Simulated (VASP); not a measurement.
# Ta3Os (Fm-3m) in VASP: further runs

Runs on Ta3Os. Level: PBEsol. Tasks: single point.

Program: VASP 6.6.1. These are calculated values, not measurements. Logs are shortened: lines on timing, memory, paths and dates and some standing lists are left out, and cuts for length are marked.

## 1. The cell of the first run

Symmetry: Fm-3m, No. 225, cubic system. Conventional cell: a = 6.603 Å, b = 6.603 Å, c = 6.603 Å, α = 90.00°, β = 90.00°, γ = 90.00°. Ta (site symmetry -43m) has 10 Ta at 2.86 to 3.30 Å and 4 Os at 2.86 Å within 3.8 Å. Ta (site symmetry m-3m) has 8 Ta at 2.86 Å and 6 Os at 3.30 Å within 3.8 Å. Within 3.8 Å of Os (site symmetry m-3m) lie 14 Ta at 2.86 to 3.30 Å.

## 2. Single point, PBEsol

INCAR

```
ALGO = Normal ; EDIFF = 1E-6
ENCUT = 600 ; GGA = PS
GGA_COMPAT = False ; ISIF = 2
ISMEAR = -1 ; LASPH = True
LCHARG = True ; LELF = True
LREAL = False ; LVHAR = True
LWAVE = False ; NBANDS = 28
NELM = 120 ; PREC = Accurate
SIGMA = 0.1
```

KPOINTS

```
k-points
0
Gamma
  6 6 6
```

POSCAR

```
Ta3Os
1.0
    0.0000000000      3.3014545785      3.3014545785
    3.3014545785      0.0000000000      3.3014545785
    3.3014545785      3.3014545785      0.0000000000
Ta Os
3 1
Direct
    0.2500000000      0.2500000000      0.2500000000
    0.7500000000      0.7500000000      0.7500000000
    0.5000000000      0.5000000000      0.5000000000
    0.0000000000      0.0000000000      0.0000000000
```

Potentials or basis: VASP PAW PBE potentials, release 64 (Ta_pv, Os).

Launch:

```bash
$ cat potpaw_PBE.64/Ta_pv/POTCAR potpaw_PBE.64/Os/POTCAR > POTCAR
$ mpirun -np 1 vasp_std > vasp.out
```

OUTCAR:

```text
EDIFF = 1E-6
   ENCUT = 600
   GGA = PS
   ISIF = 2
   ISMEAR = -1
   LASPH = True
   LREAL = False
   NELM = 120
   PREC = Accurate

 ion  position               nearest neighbor table
   1  0.250  0.250  0.250-   4 2.86   4 2.86   4 2.86   3 2.86   4 2.86   3 2.86   3 2.86   3 2.86
                             2 3.30   2 3.30   2 3.30   2 3.30   2 3.30   2 3.30
   2  0.750  0.750  0.750-   3 2.86   3 2.86   3 2.86   3 2.86   4 2.86   4 2.86   4 2.86   4 2.86
                             1 3.30   1 3.30   1 3.30   1 3.30   1 3.30   1 3.30
   3  0.500  0.500  0.500-   1 2.86   1 2.86   1 2.86   1 2.86   2 2.86   2 2.86   2 2.86   2 2.86
                             4 3.30   4 3.30   4 3.30   4 3.30   4 3.30   4 3.30
   4  0.000  0.000  0.000-   2 2.86   2 2.86   2 2.86   1 2.86   2 2.86   1 2.86   1 2.86   1 2.86
                             3 3.30   3 3.30   3 3.30   3 3.30   3 3.30   3 3.30

  LATTYP: Found a face centered cubic cell.
 ALAT       =     6.6029091570

  Lattice vectors:

 A1 = (   0.0000000000,   3.3014545785,   3.3014545785)
 A2 = (   3.3014545785,   0.0000000000,   3.3014545785)
 A3 = (   3.3014545785,   3.3014545785,   0.0000000000)

Analysis of symmetry for initial positions (statically):
=====================================================================
 Subroutine PRICEL returns:
 Original cell was already a primitive cell.

 Routine SETGRP: Setting up the symmetry group for a
 face centered cubic supercell.

 Subroutine GETGRP returns: Found 48 space group operations
 (whereof 48 operations were pure point group operations)
 out of a pool of 48 trial point group operations.

The static configuration has the point symmetry O_h .

Analysis of symmetry for dynamics (positions and initial velocities):
=====================================================================
 Subroutine PRICEL returns:
 Original cell was already a primitive cell.

 Routine SETGRP: Setting up the symmetry group for a
 face centered cubic supercell.

 Subroutine GETGRP returns: Found 48 space group operations
 (whereof 48 operations were pure point group operations)
 out of a pool of 48 trial point group operations.

The dynamic configuration has the point symmetry O_h .

 Subroutine INISYM returns: Found 48 space group operations
 (whereof 48 operations are pure point group operations),
 and found     1 'primitive' translations

----------------------------------------------------------------------------------------

[... 87 lines left out ...]
   EDIFF  = 0.1E-05   stopping-criterion for ELM
   LREAL  =      F    real-space projection
   EDIFFG = 0.1E-04   stopping-criterion for IOM
   NSW    =      0    number of steps for IOM
   IBRION =     -1    ionic relax: 0-MD 1-quasi-New 2-CG
   NFREE  =      0    steps in history (QN), initial steepest desc. (CG)
   ISIF   =      2    stress and relaxation
   ISYM   =      2    0-nonsym 1-usesym 2-fastsym
   POTIM  = 0.5000    time-step for ionic-motion
   TEBEG  =    0.0;   TEEND  =   0.0 temperature during run
   PSTRESS=    0.0 pullay stress
   NELECT =      41.0000    total number of electrons
   NUPDOWN=      -1.0000    fix difference up-down
   EMIN   =  10.00;   EMAX   =-10.00  energy-range for DOS
   EFERMI =   0.00;   METHOD = LEGACY
   ISMEAR =    -1;   SIGMA  =   0.10  broadening in eV -4-tet -1-fermi 0-gaus
   EFERMI_NEDOS =   21; number of points for ismear=-14 and -15
   IALGO  =     38    algorithm
   IMIX   =      4    mixing-type and parameters
     AMIX     =   0.40;   BMIX     =  1.00
     AMIX_MAG =   1.60;   BMIX_MAG =  1.00
  volume/ion in A,a.u.               =      17.99       121.42
  Fermi-wavevector in a.u.,A,eV,Ry     =   1.357128  2.564600 25.059159  1.841796
  Thomas-Fermi vector in A             =   2.484073
   LORBIT       =      0    0 simple, 1 ext, 2 COOP (PROOUT), +10 PAW based schemes
   GGA     = PS    functional components
   LHFCALC =     F    Hartree Fock is set to
   AEXX    =    0.0000 exact exchange contribution
   IVDW    =     0    specifies the selected vdW correction
   LEPSILON=     F    determine dielectric tensor
   LRPA    =     F    only Hartree local field effects (RPA)
 non-spin polarized calculation
  energy-cutoff  :      600.00
  volume of cell :       71.97
 maximum number of plane-waves:      2424
 NGX is ok and might be reduce to    40
   NGX = 19   NGY = 19   NGZ = 19

 number of electron      40.9999999 magnetization

 Free energy of the ion-electron system (eV)
  ---------------------------------------------------
  ext. energy  EPLUGINS =         0.00000000
  ---------------------------------------------------
  free energy    TOTEN  =       -50.57895545 eV

  energy without entropy =      -50.49519179  energy(sigma->0) =      -50.53707362

 E-fermi :   5.7461     XC(G=0): -12.7415

 val. band max:        5.6516487117   @ k =   0.1667   0.1667   0.0000
 cond. band min:       5.7969468140   @ k =   0.5000   0.3333   0.0000
 fundamental gap:      0.1452981023
 Fermi energy:         5.7461009279

 k-point     1 :       0.0000    0.0000    0.0000
  band No.  band energies     occupation
      1     -28.5203      2.00000
      2     -28.5203      2.00000
      3     -28.5203      2.00000
      4     -28.4932      2.00000
      5     -28.4932      2.00000
      6     -28.4932      2.00000
[... 485 lines left out ...]
     27       9.3422      0.00000
     28       9.3803      0.00000

------------------------ aborting loop because EDIFF is reached ----------------------------------------

  FORCE on cell =-STRESS in cart. coord.  units (eV):
  Direction    XX          YY          ZZ          XY          YZ          ZX
  --------------------------------------------------------------------------------------
  -------------------------------------------------------------------------------------
  Total       -8.8626999     -8.8626999     -8.8626999     -0.0000000     -0.0000000      0.0000000
  in kB     -197.3016196   -197.3016196   -197.3016196     -0.0000000     -0.0000000      0.0000000
  external PRESSURE =    -197.3016196 kB  Pullay stress =       0.0000000 kB

 VOLUME and BASIS-vectors are now :
 -----------------------------------------------------------------------------
  energy-cutoff  :      600.00
  volume of cell :       71.97
      direct lattice vectors                 reciprocal lattice vectors
     0.000000000  3.301454579  3.301454579    -0.151448396  0.151448396  0.151448396
     3.301454579  0.000000000  3.301454579     0.151448396 -0.151448396  0.151448396
     3.301454579  3.301454579  0.000000000     0.151448396  0.151448396 -0.151448396

 POSITION                                       TOTAL-FORCE (eV/Angst)
 -----------------------------------------------------------------------------------
      1.65073      1.65073      1.65073        -0.000000     -0.000000     -0.000000
      4.95218      4.95218      4.95218         0.000000      0.000000      0.000000
      3.30145      3.30145      3.30145        -0.000000      0.000000     -0.000000
      0.00000      0.00000      0.00000        -0.000000      0.000000     -0.000000
 -----------------------------------------------------------------------------------
    total drift:                               -0.000000     -0.000000      0.000000

  FREE ENERGIE OF THE ION-ELECTRON SYSTEM (eV)
  ---------------------------------------------------
  free  energy   TOTEN  =       -50.5789554536 eV

  energy  without entropy=      -50.4951917893  energy(sigma->0) =      -50.53707362
```

OSZICAR:

```text
N       E                     dE             d eps       ncg     rms          rms(c)
DAV:   1     0.387419825494E+03    0.38742E+03   -0.23734E+04   920   0.164E+03
DAV:   2    -0.317362461092E+02   -0.41916E+03   -0.40908E+03   932   0.481E+02
DAV:   3    -0.528354845365E+02   -0.21099E+02   -0.20101E+02  1180   0.898E+01
DAV:   4    -0.534270390929E+02   -0.59155E+00   -0.58450E+00  1160   0.137E+01
DAV:   5    -0.534378905191E+02   -0.10851E-01   -0.10822E-01  1236   0.176E+00    0.260E+01
DAV:   6    -0.515916235239E+02    0.18463E+01   -0.77711E+00  1272   0.183E+01    0.115E+01
DAV:   7    -0.511377914188E+02    0.45383E+00   -0.56425E+00  1276   0.145E+01    0.839E+00
DAV:   8    -0.505790364924E+02    0.55875E+00   -0.17811E+00  1300   0.790E+00    0.111E+00
DAV:   9    -0.505816047799E+02   -0.25683E-02   -0.10600E-01  1072   0.215E+00    0.595E-01
DAV:  10    -0.505791438483E+02    0.24609E-02   -0.63599E-03  1204   0.676E-01    0.201E-01
DAV:  11    -0.505789681277E+02    0.17572E-03   -0.74427E-04  1280   0.193E-01    0.586E-02
DAV:  12    -0.505789554400E+02    0.12688E-04   -0.44816E-05  1220   0.540E-02    0.203E-02
DAV:  13    -0.505789554536E+02   -0.13622E-07   -0.53349E-06   972   0.171E-02
   1 F= -.50578955E+02 E0= -.50537074E+02  d E =-.837637E-01
```

stdout:

```text
POSCAR found type information on POSCAR TaOs
 POSCAR found :  2 types and       4 ions
 scaLAPACK will be used
 -----------------------------------------------------------------------------
|                                                                             |
|                                                                             |
|     You enforced a specific xc type in the INCAR file but a different       |
|     I HOPE YOU KNOW WHAT YOU ARE DOING!                                     |
|                                                                             |
 -----------------------------------------------------------------------------

 LDA part: xc-table for (Slater+PW92), standard interpolation
 POSCAR, INCAR and KPOINTS ok, starting setup
 FFT: planning ... GRIDC
 FFT: planning ... GRID_SOFT
 FFT: planning ... GRID
 WAVECAR not read
 entering main loop
```

Wall time 57 s (1 thread of Intel Xeon 8481C, shared host); peak memory 0.25 GiB.

Results:

- Free energy: -50.5790 eV
- Pressure: -19.7 GPa
- Band gap on the k mesh: zero (an odd number of electrons rules out a gap without spin polarisation)

Levels at points of the mesh, in eV from the Fermi level:
| k point | band 17 | band 18 | band 19 | band 20 | band 21 | band 22 | band 23 | band 24 | band 25 | band 26 |
| --- | --- | --- | --- | --- | --- | --- | --- | --- | --- | --- |
| (0.00, 0.00, 0.00) | -1.84 | -1.84 | -0.13 | -0.13 | -0.13 | 1.34 | 1.34 | 4.19 | 4.19 | 4.56 |
| (0.50, 0.00, 0.00) | -2.16 | -2.16 | -1.78 | -1.33 | -1.33 | 1.82 | 1.82 | 2.68 | 2.68 | 3.17 |
| (0.50, 0.50, 0.00) | -1.26 | -0.12 | -0.12 | 0.61 | 0.61 | 0.70 | 1.08 | 1.13 | 1.13 | 2.79 |

Caveat: the cell stands under tension; the PAW data sets were made with another functional, which shifts forces and pressure a little; spin-orbit coupling is left out, which moves the levels of the heavy elements.

## 3. Single point, PBEsol

This run uses another cell than the first one, of 17.57 Å³/atom.

INCAR

```
  ALGO = Normal
  EDIFF = 1E-6
  ENCUT = 600
  GGA = PS
  GGA_COMPAT = False
  ISIF = 2
  ISMEAR = -1
  LASPH = True
  LCHARG = False
  LREAL = False
  LWAVE = False
  NBANDS = 28
  NELM = 120
  PREC = Accurate
  SIGMA = 0.1
```

KPOINTS is that of step 2.

POSCAR

```
Ta3Os
1.0
    0.0000000000      3.2756609109      3.2756609109
    3.2756609109      0.0000000000      3.2756609109
    3.2756609109      3.2756609109      0.0000000000
Ta Os
3 1
Direct
    0.2500000000      0.2500000000      0.2500000000
    0.7500000000      0.7500000000      0.7500000000
    0.5000000000      0.5000000000      0.5000000000
    0.0000000000      0.0000000000      0.0000000000
```

Potentials or basis: VASP PAW PBE potentials, release 64 (Ta_pv, Os).

Launch:

```bash
$ cat potpaw_PBE.64/Ta_pv/POTCAR potpaw_PBE.64/Os/POTCAR > POTCAR
$ mpirun -np 1 vasp_std > vasp.out
```

Wall time 67 s (1 thread of AMD EPYC (Zen 3), shared host); peak memory 0.22 GiB.

Results (log left out):

```yaml
Free_energy: -50.7626 eV
Pressure: -15.4 GPa
Band_gap_on_the_k_mesh: zero (an odd number of electrons rules out a gap without spin polarisation)
```

Levels at points of the mesh, in eV from the Fermi level:
| k point | band 19 | band 20 | band 21 | band 22 | band 23 | band 24 |
| --- | --- | --- | --- | --- | --- | --- |
| (0.00, 0.00, 0.00) | -0.15 | -0.15 | -0.15 | 1.38 | 1.38 | 4.29 |
| (0.50, 0.00, 0.00) | -1.83 | -1.39 | -1.39 | 1.88 | 1.88 | 2.76 |
| (0.50, 0.50, 0.00) | -0.14 | 0.62 | 0.62 | 0.71 | 1.14 | 1.20 |

Caveat: the cell stands under tension; the PAW data sets were made with another functional, which shifts forces and pressure a little; spin-orbit coupling is left out, which moves the levels of the heavy elements.

The gap in the log of VASP goes by the Fermi energy; the results here count the filled bands.